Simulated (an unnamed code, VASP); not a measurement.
# CoTe: VASP beside the unnamed code, part 2 of 2

Aim: how closely do two programs agree when they are given the same cell, functional and k mesh?  The cell comes out of the VASP series on this material, whose earlier steps may have relaxed, scaled or displaced it; both programs get it as it stands.

VASP 6.6.1 and the unnamed code.

So far: Set-up; VASP: relaxation of cell and atoms, PBEsol.

**3. The unnamed code: relaxation of cell and atoms, PBEsol**

Level of this step: the unnamed code beside VASP: Kohn-Sham DFT, plane waves, PBEsol (unnamed code).

The unnamed code runs on its default PAW (the set named soft_2) files.

The same cell, functional, mesh and smearing now go to the unnamed code, which takes its cutoff from its data sets.

Contents of input.yaml:

```yaml
crystal:
  lattice:
    - [3.851928129, 0.0, 0.0]
    - [-1.9259640646, 3.3358676133, 0.0]
    - [0.0, 0.0, 5.1984710027]
  atoms:
    - { symbol: Te, position: [0.6666666667, 0.3333333333, 0.75] }
    - { symbol: Te, position: [0.3333333333, 0.6666666667, 0.25] }
    - { symbol: Co, position: [0.0, 0.0, 0.5], spin: 2.0 }
    - { symbol: Co, position: [0.0, 0.0, 0.0], spin: -2.0 }
hamiltonian:
  xc: pbesol
  pseudopotentials: { kind: paw }
magnetization:
  spin_polarized: true
kpoints:
  mp_grid: { grid: [10, 10, 8] }
scf:
  occupations: { method: methfessel_paxton, width: 0.15 }
relax:
  f_tol: 0.01
  max_steps: 60
  cell: { stress_tol: 0.05 }
output:
  forces: true
  stress: true
```

Launch:

```bash
> dft run input.yaml --threads 4 --pin off --max-ram 9216MiB --backend cpu --events-out ev --progress --plain --runs-dir out
```

Numbers of over 12 decimals in the logs are rounded to 6 here.

The program printed:

```text
Engine: dft, aarch64-unknown-linux-gnu
Pseudopotentials: kind: paw
Pseudopotential: Te, paw, valence charge 16, recommended cutoff 420 eV (normal), Te.paw
Pseudopotential: Co, paw, valence charge 17, recommended cutoff 420 eV (normal), Co.paw
Functional definition: PBEsol
  exchange = pbesol_x
  correlation = pbesol_c
Crystal: 4 atoms, lattice volume = 66.798 Å³
Basis set: ecut = 420 eV, 1301 PW (Γ), exchange–correlation on 54×54×72 points (8 copies of the dense FFT grid, shifted against one another)
Bands: 42, of which v1, the nominal top of the filled ones, is band 33 counted from 1 (32 counted from 0)
Symmetry: 12 space group operations
Space group: P-3m1 (ITA 164), of the structure as read, at distance tolerance 4.1e-5 Å
Magnetic group: BNS 194.269 (UNI 1499), of the structure as read, at distance tolerance 4.1e-5 Å
k-points: 94 of 800
Non-local potential: Te, projectors of the file, l = 0: 2, l = 1: 2, l = 2: 2, l = 3: 2
Non-local potential: Co, projectors of the file, l = 0: 3, l = 1: 2, l = 2: 3, l = 3: 1
PAW form: soft (Blöchl's): semilocal exchange-correlation on the pseudo side does not see the compensation charge
PAW frozen core: Te, regenerated for the run's functional, and the local potential with it (the file was generated under x = pbe(κ = 0.804, μ = 0.219515), c = pbe(β = 0.066725))
PAW frozen core: Co, regenerated for the run's functional, and the local potential with it (the file was generated under x = pbe(κ = 0.804, μ = 0.219515), c = pbe(β = 0.066725))
PAW one-centre angular grid: Te, 590 points (default); XC on 64 Gauss nodes
PAW one-centre angular grid: Co, 590 points (default); XC on 64 Gauss nodes
Initial density: superposition of atomic densities (chi_scale 0.1, normalization cell)
Starting moments: Σ|m| = 4 μB on 2 of 4 sites
Starting magnetic order: altermagnet, g-wave, bulk spin-momentum locking; spin-degenerate planes through Γ normal to [0 0 1], [1 -1 0], [1 2 0], [2 1 0] of the run's lattice
Initial wavefunctions: pseudopotential atomic-orbital guess
Functional: x = pbesol(κ = 0.804, μ = 0.123457), c = pbesol(β = 0.046)
iter 1 solved again at ethr=1.77e-3 eV; its pass at ethr=3.10e-3 eV (dr2=1.17e0 eV) is discarded
SCF iter   1: F=—  HF=-23984.808248 eV  |F-HF|=—  |Δ(HF+E_count)|=         —  Δρ=3.01e-2 (↑3.01e-2 ↓2.99e-2)  dr2=1.17e0  dr2_m=3.44e-1  M=0.002 μB ∫|m|=3.269 μB  β_m=0.30  ethr=1.77e-3  ⟨swp⟩=1.5  Hψ=38922  notcnv=0
Mixer restart at iter 1: flushing history
preconditioner: auto → Kerker (q_TF=auto, 2.723 Å⁻¹)  [metal: Δε(μ)=0.009 eV  Ē_g=8.779 eV  σ=0.150 eV  W_gap=0.04  n_scr=22 (ndim 8)  ℏωp=24.9 eV  f_vac=0.000  D(μ)=5.26/eV (n_scr^D=60)]
spin=Collinear: Kerker preconditioning applied to the charge; magnetization (m = ρ↑ − ρ↓) channel mixes plain (no charge-response kernel on spin).
SCF iter   2: F=—  HF=-23986.248062 eV  |F-HF|=—  |Δ(HF+E_count)|=    1.44e0  Δρ=3.26e-2 (↑3.26e-2 ↓3.26e-2)  dr2=1.44e0  dr2_m=4.45e-1  M=0.002 μB ∫|m|=3.018 μB  β_m=0.65  ethr=1.77e-3  ⟨swp⟩=2.0  Hψ=9444  notcnv=0
SCF iter   3: F=—  HF=-23988.078312 eV  |F-HF|=—  |Δ(HF+E_count)|=    1.83e0  Δρ=3.64e-2 (↑3.64e-2 ↓3.64e-2)  dr2=1.68e0  dr2_m=5.83e-1  M=0.002 μB ∫|m|=2.669 μB  β_m=0.26  ethr=1.77e-3  ⟨swp⟩=2.1  Hψ=10141  notcnv=0  defer=178
SCF iter   4: F=—  HF=-23988.509454 eV  |F-HF|=—  |Δ(HF+E_count)|=   4.31e-1  Δρ=2.35e-2 (↑2.27e-2 ↓2.35e-2)  dr2=3.98e-1  dr2_m=2.61e-1  M=0.002 μB ∫|m|=2.377 μB  β_m=0.17  ethr=1.77e-3  ⟨swp⟩=2.0  Hψ=10445  notcnv=0  defer=548
SCF iter   5: F=—  HF=-23989.198237 eV  |F-HF|=—  |Δ(HF+E_count)|=   6.89e-1  Δρ=2.11e-2 (↑2.11e-2 ↓2.07e-2)  dr2=3.24e-1  dr2_m=1.15e-1  M=0.000 μB ∫|m|=1.932 μB  β_m=0.81  ethr=6.03e-4  ⟨swp⟩=2.0  Hψ=11873  notcnv=0  defer=550
SCF iter   6: F=—  HF=-23989.366349 eV  |F-HF|=—  |Δ(HF+E_count)|=   1.68e-1  Δρ=2.04e-2 (↑2.04e-2 ↓2.00e-2)  dr2=8.78e-1  dr2_m=3.12e-2  M=-0.000 μB ∫|m|=0.785 μB  β_m=0.91  ethr=4.91e-4  ⟨swp⟩=3.0  Hψ=13463  notcnv=0  defer=522
SCF iter   7: F=—  HF=-23989.427041 eV  |F-HF|=—  |Δ(HF+E_count)|=         —  Δρ=2.44e-2 (↑2.36e-2 ↓2.44e-2)  dr2=1.64e-1  dr2_m=3.01e-1  M=0.001 μB ∫|m|=0.411 μB  β_m=0.91  ethr=4.91e-4  ⟨swp⟩=2.7  Hψ=16939  notcnv=0  defer=539
Mixer restart at iter 7: flushing history
SCF iter   8: F=—  HF=-23989.497562 eV  |F-HF|=—  |Δ(HF+E_count)|=   7.05e-2  Δρ=1.22e-2 (↑1.22e-2 ↓1.02e-2)  dr2=1.93e-2  dr2_m=6.41e-2  M=0.000 μB ∫|m|=0.222 μB  β_m=0.95  ethr=2.49e-4  ⟨swp⟩=2.0  Hψ=16596  notcnv=0  defer=542
SCF iter   9: F=—  HF=-23989.532525 eV  |F-HF|=—  |Δ(HF+E_count)|=   3.50e-2  Δρ=1.41e-2 (↑1.24e-2 ↓1.41e-2)  dr2=2.52e-1  dr2_m=1.00e-2  M=0.000 μB ∫|m|=0.109 μB  β_m=0.77  ethr=2.92e-5  ⟨swp⟩=2.6  Hψ=15518  notcnv=0  defer=546  recentre
SCF iter  10: F=—  HF=-23989.468926 eV  |F-HF|=—  |Δ(HF+E_count)|=   6.36e-2  Δρ=5.72e-3 (↑5.72e-3 ↓5.13e-3)  dr2=3.86e-2  dr2_m=1.56e-3  M=-0.000 μB ∫|m|=0.052 μB  β_m=0.88  ethr=2.92e-5  ⟨swp⟩=2.1  Hψ=16691  notcnv=0  defer=543
SCF iter  11: F=—  HF=-23989.473401 eV  |F-HF|=—  |Δ(HF+E_count)|=   4.48e-3  Δρ=2.99e-3 (↑2.89e-3 ↓2.99e-3)  dr2=1.59e-2  dr2_m=2.59e-4  M=-0.000 μB ∫|m|=0.027 μB  β_m=0.94  ethr=2.92e-5  ⟨swp⟩=2.0  Hψ=14539  notcnv=0  defer=544
[...]
SCF iter  20: F=—  HF=-23989.453689 eV  |F-HF|=—  |Δ(HF+E_count)|=   1.56e-7  S|Δr|=    0.00e0  Δρ=8.06e-6 (↑8.06e-6 ↓7.70e-6)  dr2=8.67e-8  dr2_m=6.90e-9  M=0.000 μB ∫|m|=0.000 μB  β_m=0.76  ethr=1.52e-10  ⟨swp⟩=3.0  Hψ=29227  notcnv=0
SCF iter  21: F=—  HF=-23989.453689 eV  |F-HF|=—  |Δ(HF+E_count)|=   3.07e-9  S|Δr|=    0.00e0  Δρ=7.11e-6 (↑3.43e-6 ↓7.11e-6)  dr2=5.23e-8  dr2_m=4.07e-9  M=0.000 μB ∫|m|=0.000 μB  β_m=0.88  ethr=1.31e-10  ⟨swp⟩=3.3  Hψ=21177  notcnv=0
SCF iter  22: F=—  HF=-23989.453689 eV  |F-HF|=—  |Δ(HF+E_count)|=   2.53e-9  S|Δr|=    0.00e0  Δρ=4.86e-6 (↑4.86e-6 ↓4.09e-6)  dr2=3.11e-8  dr2_m=2.30e-9  M=0.000 μB ∫|m|=0.000 μB  β_m=0.94  ethr=7.93e-11  ⟨swp⟩=2.9  Hψ=16582  notcnv=0
SCF iter  23: F=—  HF=-23989.453689 eV  |F-HF|=—  |Δ(HF+E_count)|=  8.95e-10  S|Δr|=    0.00e0  Δρ=2.98e-6 (↑2.98e-6 ↓2.68e-6)  dr2=1.46e-8  dr2_m=3.88e-10  M=0.000 μB ∫|m|=0.000 μB  β_m=0.97  ethr=4.71e-11  ⟨swp⟩=3.1  Hψ=21066  notcnv=0
SCF iter  24: F=—  HF=-23989.453689 eV  |F-HF|=—  |Δ(HF+E_count)|=  6.98e-10  S|Δr|=    0.00e0  Δρ=2.13e-6 (↑1.37e-6 ↓2.13e-6)  dr2=6.19e-9  dr2_m=1.08e-10  M=-0.000 μB ∫|m|=0.000 μB  β_m=0.79  ethr=2.21e-11  ⟨swp⟩=2.8  Hψ=15808  notcnv=0
SCF iter  25: F=-23989.453689 eV  HF=-23989.453689 eV  |F-HF|=6.62e-10  |Δ(HF+E_count)|=  3.64e-10  S|Δr|=    0.00e0  Δρ=7.56e-7 (↑6.44e-7 ↓7.56e-7)  dr2=7.17e-10  dr2_m=2.40e-11  M=-0.000 μB ∫|m|=0.000 μB  ethr=9.38e-12  ⟨swp⟩=2.6  Hψ=15302  notcnv=0
WARN: the starting moments were not kept: the SCF closed with an absolute magnetisation of 1.9e-5 μB, where they sum to 4 μB in size (2 sites). That is at most 0.1 of that sum. Measured as dr2_m measures the in/out step, that magnetisation stands 3.8e-10 eV from none, at or under the dr2_threshold of 1.0e-7 eV: it is no larger than a step whose dr2_m would equal this threshold. The system may hold no moment; this SCF [...]
SCF 1 converged in 25 iterations: F = -23989.453689 eV  dr2 = 7.17e-10
  greatest PAW one-centre occupation: 1.001 electrons in one spin orbital (limit 2), on the Co atom at site 3 (counted from 0), in its partial waves of l = 1
relax step   1: F+E_penalty+E_count = -23989.45368882 eV  Δ(F+E_penalty+E_count) = +0.000e0 eV  max|allowed force component| = 3.847e-7 eV/Å  Δτ_max = 0.0000 Å  P = +0.031 GPa  Ω = 66.798 Å³  (25 SCF iters, dr2 threshold 1.00e-7 eV, accepted)
[...]
relax step   2: F+E_penalty+E_count = -23989.45368335 eV  Δ(F+E_penalty+E_count) = +5.474e-6 eV  max|allowed force component| = 1.404e-6 eV/Å  Δτ_max = 0.0000 Å  P = -0.004 GPa  Ω = 66.815 Å³  energy of the carried Pulay correction = -8.648e-6 eV  (10 SCF iters, dr2 threshold 8.54e-9 eV, accepted)
[...]
relax step   3: F+E_penalty+E_count = -23989.45368706 eV  Δ(F+E_penalty+E_count) = -3.713e-6 eV  max|allowed force component| = 8.837e-7 eV/Å  Δτ_max = 0.0000 Å  P = -0.003 GPa  Ω = 66.815 Å³  stress off target by 5.30e-3 GPa  SCF on the basis re-selected at this cell (its energy is not comparable with the rows above)  (4 SCF iters)
basis re-selected at this cell: Δ(F+E_penalty+E_count) = -3.713e-6 eV, ΔP = +0.000 GPa vs the last step (what re-selecting the basis moved, of the pressure what is left beyond the Pulay correction that the steps carried, after the strain that the cell walked since its last selection, with what the two solves' SCF thresholds leave and, on support functions, any second-order correction that the steps lacked; it is no m [...]
SCF converged after 4 iterations
Stability not checked: this state was not tested for a lower state beside it, because cold or Methfessel-Paxton smearing, or corrected tetrahedra, fill the levels in a way that the test cannot read (fill_not_monotonic; see scf.lower_state_search)
Magnetization: 0.0000 μB (33.0000 up, 33.0000 down)
Absolute magnetization: 0.0000 μB (∫|ρ↑−ρ↓|, with the PAW one-centre terms)
Spin contamination: 0.0000 ħ² per cell (⟨S²⟩ above its minimum at these occupations)
Per-site moments (μB) at R_I (Å): [(-3.952974536517829e-9, 1.062590), (-3.95297496471536e-9, 1.062590), (-6.643637264017621e-6, 1.062590), (6.783666509102093e-6, 1.062590)]
Free energy (F): -23989.453687 eV
Harris-Foulkes:  -23989.453687 eV  (|F-HF|=2.18e-11)
Internal energy: -23989.454057 eV  (E = F + TS)
E sigma→0 (E₀):  -23989.453780 eV
Entropy (-TS):   0.000370 eV (0.093 meV/atom)
Fermi energy:    16.617981 eV
--- Per-component energies (eV) ---
  E_band       = -854.151515
  E_kinetic    = 1281.036296
  E_local      = -8459.480881  (includes V_loc(G=0)·N_el)
  E_nonlocal   = 311.555352
  E_hartree    = 4195.404399
  E_xc         = -565.038566
  E_vxc        = -621.358811  (∫ρ·V_xc dr)
  E_paw        = -12147.333977  (= ΣΔE_a)
  E_vpaw       = -1756.711793  (= ΣTr[D̂ρ^β])
  E_aug_tail   = -0.000225  (compensation charges beyond the density's cutoff)
  E_ewald      = -8606.722925
  E_core_change = 1.126469  (= ΣΔE_core)
  E_smearing   = 0.000370  (= −TS)
  E_closure    = -0.000000  (closes the sum)
  Σ components = -23989.453687   (vs F -23989.453687, Δ=0.00e0)
--- Forces (eV/Å), atoms counted from 1 ---
  atom   1  Te    -0.00000000     0.00000000    -0.00000088
  atom   2  Te     0.00000000    -0.00000000     0.00000088
  atom   3  Co     0.00000000    -0.00000000     0.00000000
  atom   4  Co     0.00000000    -0.00000000     0.00000000
  max |Σ_I F_I| component: 1.45e-19 eV/Å
--- Stress (GPa, compression-positive) ---
       -0.005300      -0.000000      -0.000000
       -0.000000      -0.005300       0.000000
        0.000000       0.000000       0.000110
  P = ⅓ Tr σ = -0.0035 GPa (-0.035 kbar)
--- Relaxed structure (2 steps of the walk, 2 accepted, 1 SCFs on fresh bases) ---
  F+E_penalty+E_count = -23989.45368706 eV   max|allowed force component| = 8.837e-7 eV/Å   (the final SCF, on the basis selected at the relaxed cell)
  cell:  # Å, volume = 66.8150 Å³
    - [3.851916, 5.7734899736370904e-11, 0]
    - [-1.925958, 3.335857, 0]
    - [0, 0, 5.199837]
  atoms:
    - { symbol: Te, position: [0.666667, 0.333333, 0.750000] }
    - { symbol: Te, position: [0.333333, 0.666667, 0.250000] }
    - { symbol: Co, position: [0, 0, 0.500000] }
    - { symbol: Co, position: [0, 0, 0] }
```

Run time: 33 s. Hardware: 4 threads of Arm Neoverse V2, shared host; peak memory 0.69 GiB; 1.9 min of CPU time.

**4. Comparison**

Known differences besides the PAW data sets themselves: both relaxations stop at a tolerance, which leaves soft axes loose, and VASP keeps its plane-wave basis; the data sets hold 66 valence electrons in the unnamed code (default PAW (the set named soft_2) files) and 30 in VASP; the cutoff is 420 eV in the unnamed code and 450 eV in VASP; the unnamed code makes its cores anew for this functional, VASP keeps those of its PBE data sets; VASP leaves aspherical gradient terms in its spheres out (LASPH is not set), the unnamed code keeps them; the unnamed code adds a Pulay correction to the stress that steers its cell, VASP none. Total energies have different zeros and are not compared.

The two programs side by side:

| quantity | unnamed code | VASP | difference |
| --- | --- | --- | --- |
| volume (Å³) | 66.81 | 66.80 | +0.02 % |
| edge a after relaxation, in the typed setting (Å) | 3.852 | 3.852 | +0.00 % |
| edge c after relaxation, in the typed setting (Å) | 5.200 | 5.199 | +0.03 % |

The walks stopped with 0.00 GPa left in the unnamed code and 0.00 GPa in VASP; each walk ends within a tolerance, so the volume difference is uncertain by about these residues over the bulk modulus, most in soft cells.

**5. The unnamed code: relaxation of cell and atoms, PBEsol with D3(BJ)**

The relaxed volume is the usual yardstick between codes: its relative difference is about their pressure difference at one cell divided by the bulk modulus. The cell compared in this pair holds 64.49 Å³, against 66.80 Å³ for the pair before.

The cell comes out of the VASP series on this material, whose earlier steps may have relaxed, scaled or displaced it; both programs get it as it stands.

input.yaml, as its differences from that of step 3:

```diff
@@ -2,5 +2,5 @@
   lattice:
-    - [3.851928129, 0.0, 0.0]
-    - [-1.9259640646, 3.3358676133, 0.0]
-    - [0.0, 0.0, 5.1984710027]
+    - [3.8067501013, 0.0, 0.0]
+    - [-1.9033750507, 3.2967422936, 0.0]
+    - [0.0, 0.0, 5.1383859753]
   atoms:
@@ -13,2 +13,3 @@
   pseudopotentials: { kind: paw }
+  dispersion: d3bj
 magnetization:
```

The program printed:

```text
[...]
Crystal: 4 atoms, lattice volume = 64.486 Å³
Basis set: ecut = 420 eV, 1265 PW (Γ), exchange–correlation on 54×54×72 points (8 copies of the dense FFT grid, shifted against one another)
Bands: 42, of which v1, the nominal top of the filled ones, is band 33 counted from 1 (32 counted from 0)
Symmetry: 12 space group operations
[...]
cell:  # Å, volume = 64.4861 Å³
    - [3.806750, 2.886751625848026e-11, 0.0]
    - [-1.903375, 3.296742, 0.0]
    - [0.0, 0.0, 5.1383859753]
  atoms:
    - { symbol: Te, position: [0.666667, 0.333333, 0.75] }
    - { symbol: Te, position: [0.333333, 0.666667, 0.25] }
    - { symbol: Co, position: [0.0, 0.0, 0.5] }
    - { symbol: Co, position: [0.0, 0.0, 0.0] }
[key lines of the parts left out:]
SCF converged after 6 iterations
Magnetization: 0.0000 μB (33.0000 up, 33.0000 down)
Free energy (F): -23991.478328 eV
Fermi energy:    17.410238 eV
P = ⅓ Tr σ = -0.0026 GPa (-0.026 kbar)
```

Elapsed: 22 s, on 4 threads; peak memory 0.68 GiB; 79 s of CPU time.

**6. VASP: relaxation of cell and atoms, PBEsol with D3(BJ)**

The same cell, functional, mesh and smearing now go to VASP, with its own data sets and cutoff.

Contents of INCAR:

```
SYSTEM = CoTe
PREC = Accurate
ENCUT = 450
EDIFF = 1E-06
NELM = 100
ISMEAR = 1
SIGMA = 0.15
LREAL = .FALSE.
ALGO = Normal
GGA = PS
IVDW = 12
NBANDS = 23
ISPIN = 2
MAGMOM = 0 0 2 -2
LMAXMIX = 4
LORBIT = 11
LWAVE = .FALSE.
LCHARG = .FALSE.
KPAR = 4
IBRION = 2
NSW = 50
ISIF = 3
EDIFFG = -0.004
```

Contents of POSCAR:

```
CoTe
1.0
    3.8067501013      0.0000000000      0.0000000000
   -1.9033750507      3.2967422936      0.0000000000
    0.0000000000      0.0000000000      5.1383859753
Te Co
2 2
Direct
    0.6666666667      0.3333333333      0.7500000000
    0.3333333333      0.6666666667      0.2500000000
    0.0000000000      0.0000000000      0.5000000000
    0.0000000000      0.0000000000      0.0000000000
```

Contents of KPOINTS:

```
Automatic mesh
0
Gamma
10 10 8
0 0 0
```

The projector-augmented-wave data sets are Te and Co (PBE family, release 64).

Launch:

```bash
> mpirun -np 4 vasp_std
```

The program printed:

```text
[banner, memory and clock lines left out]
running    4 mpi-ranks, on    1 nodes
[...]
[... a notice as in an earlier step ...]

 LDA part: xc-table for (Slater+PW92), standard interpolation
 POSCAR, INCAR and KPOINTS ok, starting setup
[...]
entering main loop
       N       E                     dE             d eps       ncg     rms          rms(c)
DAV:   1     0.175288127830E+03    0.17529E+03   -0.11341E+04  6448   0.119E+03
DAV:   2    -0.126970701057E+02   -0.18799E+03   -0.17721E+03  6517   0.274E+02
DAV:   3    -0.233413138995E+02   -0.10644E+02   -0.10273E+02  8158   0.787E+01
DAV:   4    -0.236468533318E+02   -0.30554E+00   -0.30497E+00  7905   0.127E+01
[...]
DAV:  14    -0.229951169712E+02    0.41552E-05   -0.14149E-05  9007   0.523E-02    0.210E-02
DAV:  15    -0.229951156072E+02    0.13640E-05   -0.48469E-06  6055   0.277E-02    0.712E-03
DAV:  16    -0.229951157111E+02   -0.10393E-06   -0.21810E-06  5239   0.107E-02
   1 F= -.25055732E+02 E0= -.25055910E+02  d E =-.250557E+02  mag=     0.0000
[...]
N       E                     dE             d eps       ncg     rms          rms(c)
DAV:   1    -0.229938909695E+02    0.12246E-02   -0.17360E-03  7091   0.547E-01    0.989E-02
DAV:   2    -0.229940619991E+02   -0.17103E-03   -0.18369E-03  7497   0.716E-01    0.126E-01
DAV:   3    -0.229937713950E+02    0.29060E-03   -0.80824E-04  7499   0.497E-01    0.237E-02
DAV:   4    -0.229937649465E+02    0.64485E-05   -0.34787E-05  6853   0.400E-02    0.100E-02
DAV:   5    -0.229937639472E+02    0.99923E-06   -0.12285E-06  4307   0.180E-02
   2 F= -.25055735E+02 E0= -.25055919E+02  d E =-.312413E-05  mag=    -0.0000
 trial-energy change:   -0.000003  1 .order   -0.000006   -0.000013    0.000001
 step:   0.9412(harm=  0.9412)  dis= 0.00000  next Energy=   -25.055738 (dE=-0.598E-05)
 reached required accuracy - stopping structural energy minimisation
```

OUTCAR, selected parts (step 6):

```text
 Edisp (eV)   -2.06062

 Edisp (eV)   -2.06197

  Total       0.00225     0.00225     0.00015    -0.00000     0.00000     0.00000
  in kB       0.05596     0.05596     0.00380    -0.00000     0.00000     0.00000
  external pressure =        0.04 kB  Pullay stress =        0.00 kB

 POSITION                                       TOTAL-FORCE (eV/Angst)
 -----------------------------------------------------------------------------------
      1.90306      1.09873      3.85258        -0.000000      0.000000     -0.000000
     -0.00000      2.19746      1.28419         0.000000     -0.000000      0.000000
      3.80612      0.00000      2.56839         0.000000      0.000000     -0.000000
      3.80612      0.00000      0.00000         0.000000      0.000000     -0.000000
 -----------------------------------------------------------------------------------
    total drift:                               -0.000000      0.000000      0.000000

  FREE ENERGIE OF THE ION-ELECTRON SYSTEM (eV)
  ---------------------------------------------------
  free  energy   TOTEN  =       -25.0557349937 eV

  energy  without entropy=      -25.0562855155  energy(sigma->0) =      -25.05591850

 magnetization (x)
# of ion       s       p       d       tot
------------------------------------------
    1        0.000   0.000   0.000   0.000
    2        0.000   0.000   0.000   0.000
    3       -0.000  -0.000  -0.000  -0.000
    4        0.000   0.000   0.000   0.000
--------------------------------------------------
tot          0.000   0.000   0.000   0.000

[... 2 parts as in an earlier step ...]

[... 2 further parts left out ...]
[key lines of the parts left out:]
E-fermi :  11.6485
```

**7. Comparison**

Both answers:

| quantity | unnamed code | VASP | difference |
| --- | --- | --- | --- |
| volume (Å³) | 64.49 | 64.44 | +0.06 % |
| edge a after relaxation, in the typed setting (Å) | 3.807 | 3.806 | +0.02 % |
| edge c after relaxation, in the typed setting (Å) | 5.138 | 5.137 | +0.03 % |

The walks stopped with 0.00 GPa left in the unnamed code and 0.00 GPa in VASP; each walk ends within a tolerance, so the volume difference is uncertain by about these residues over the bulk modulus, most in soft cells.

**8. Results**

```json
{
 "difference in edge c after relaxation, in the typed setting (relaxation of cell and atoms, PBEsol)": "0.025 %",
 "difference in volume (relaxation of cell and atoms, PBEsol with D3(BJ))": "0.065 %"
}
```

The difference in volume is 0.065 % (relaxation of cell and atoms, PBEsol with D3(BJ)), within the 1.2 % picked in this series as the mark of a large difference, as far as the stopping tolerances let one tell. Differences of this kind measure data sets and numerical settings, not the functional's error against experiment.

[Lines on the potential files, build, host, timing and source positions are cut from VASP's logs without a mark.]

[Logs are printed without paths, hosts, clocks, repeated set-up lines and the standing remarks that a program may print on its own settings, such as how far it seeks lower states.]

[Hosts, paths, dates, database ids (printed as entryN), source tags and the programs' standing remarks are cut or masked in the printed files.]
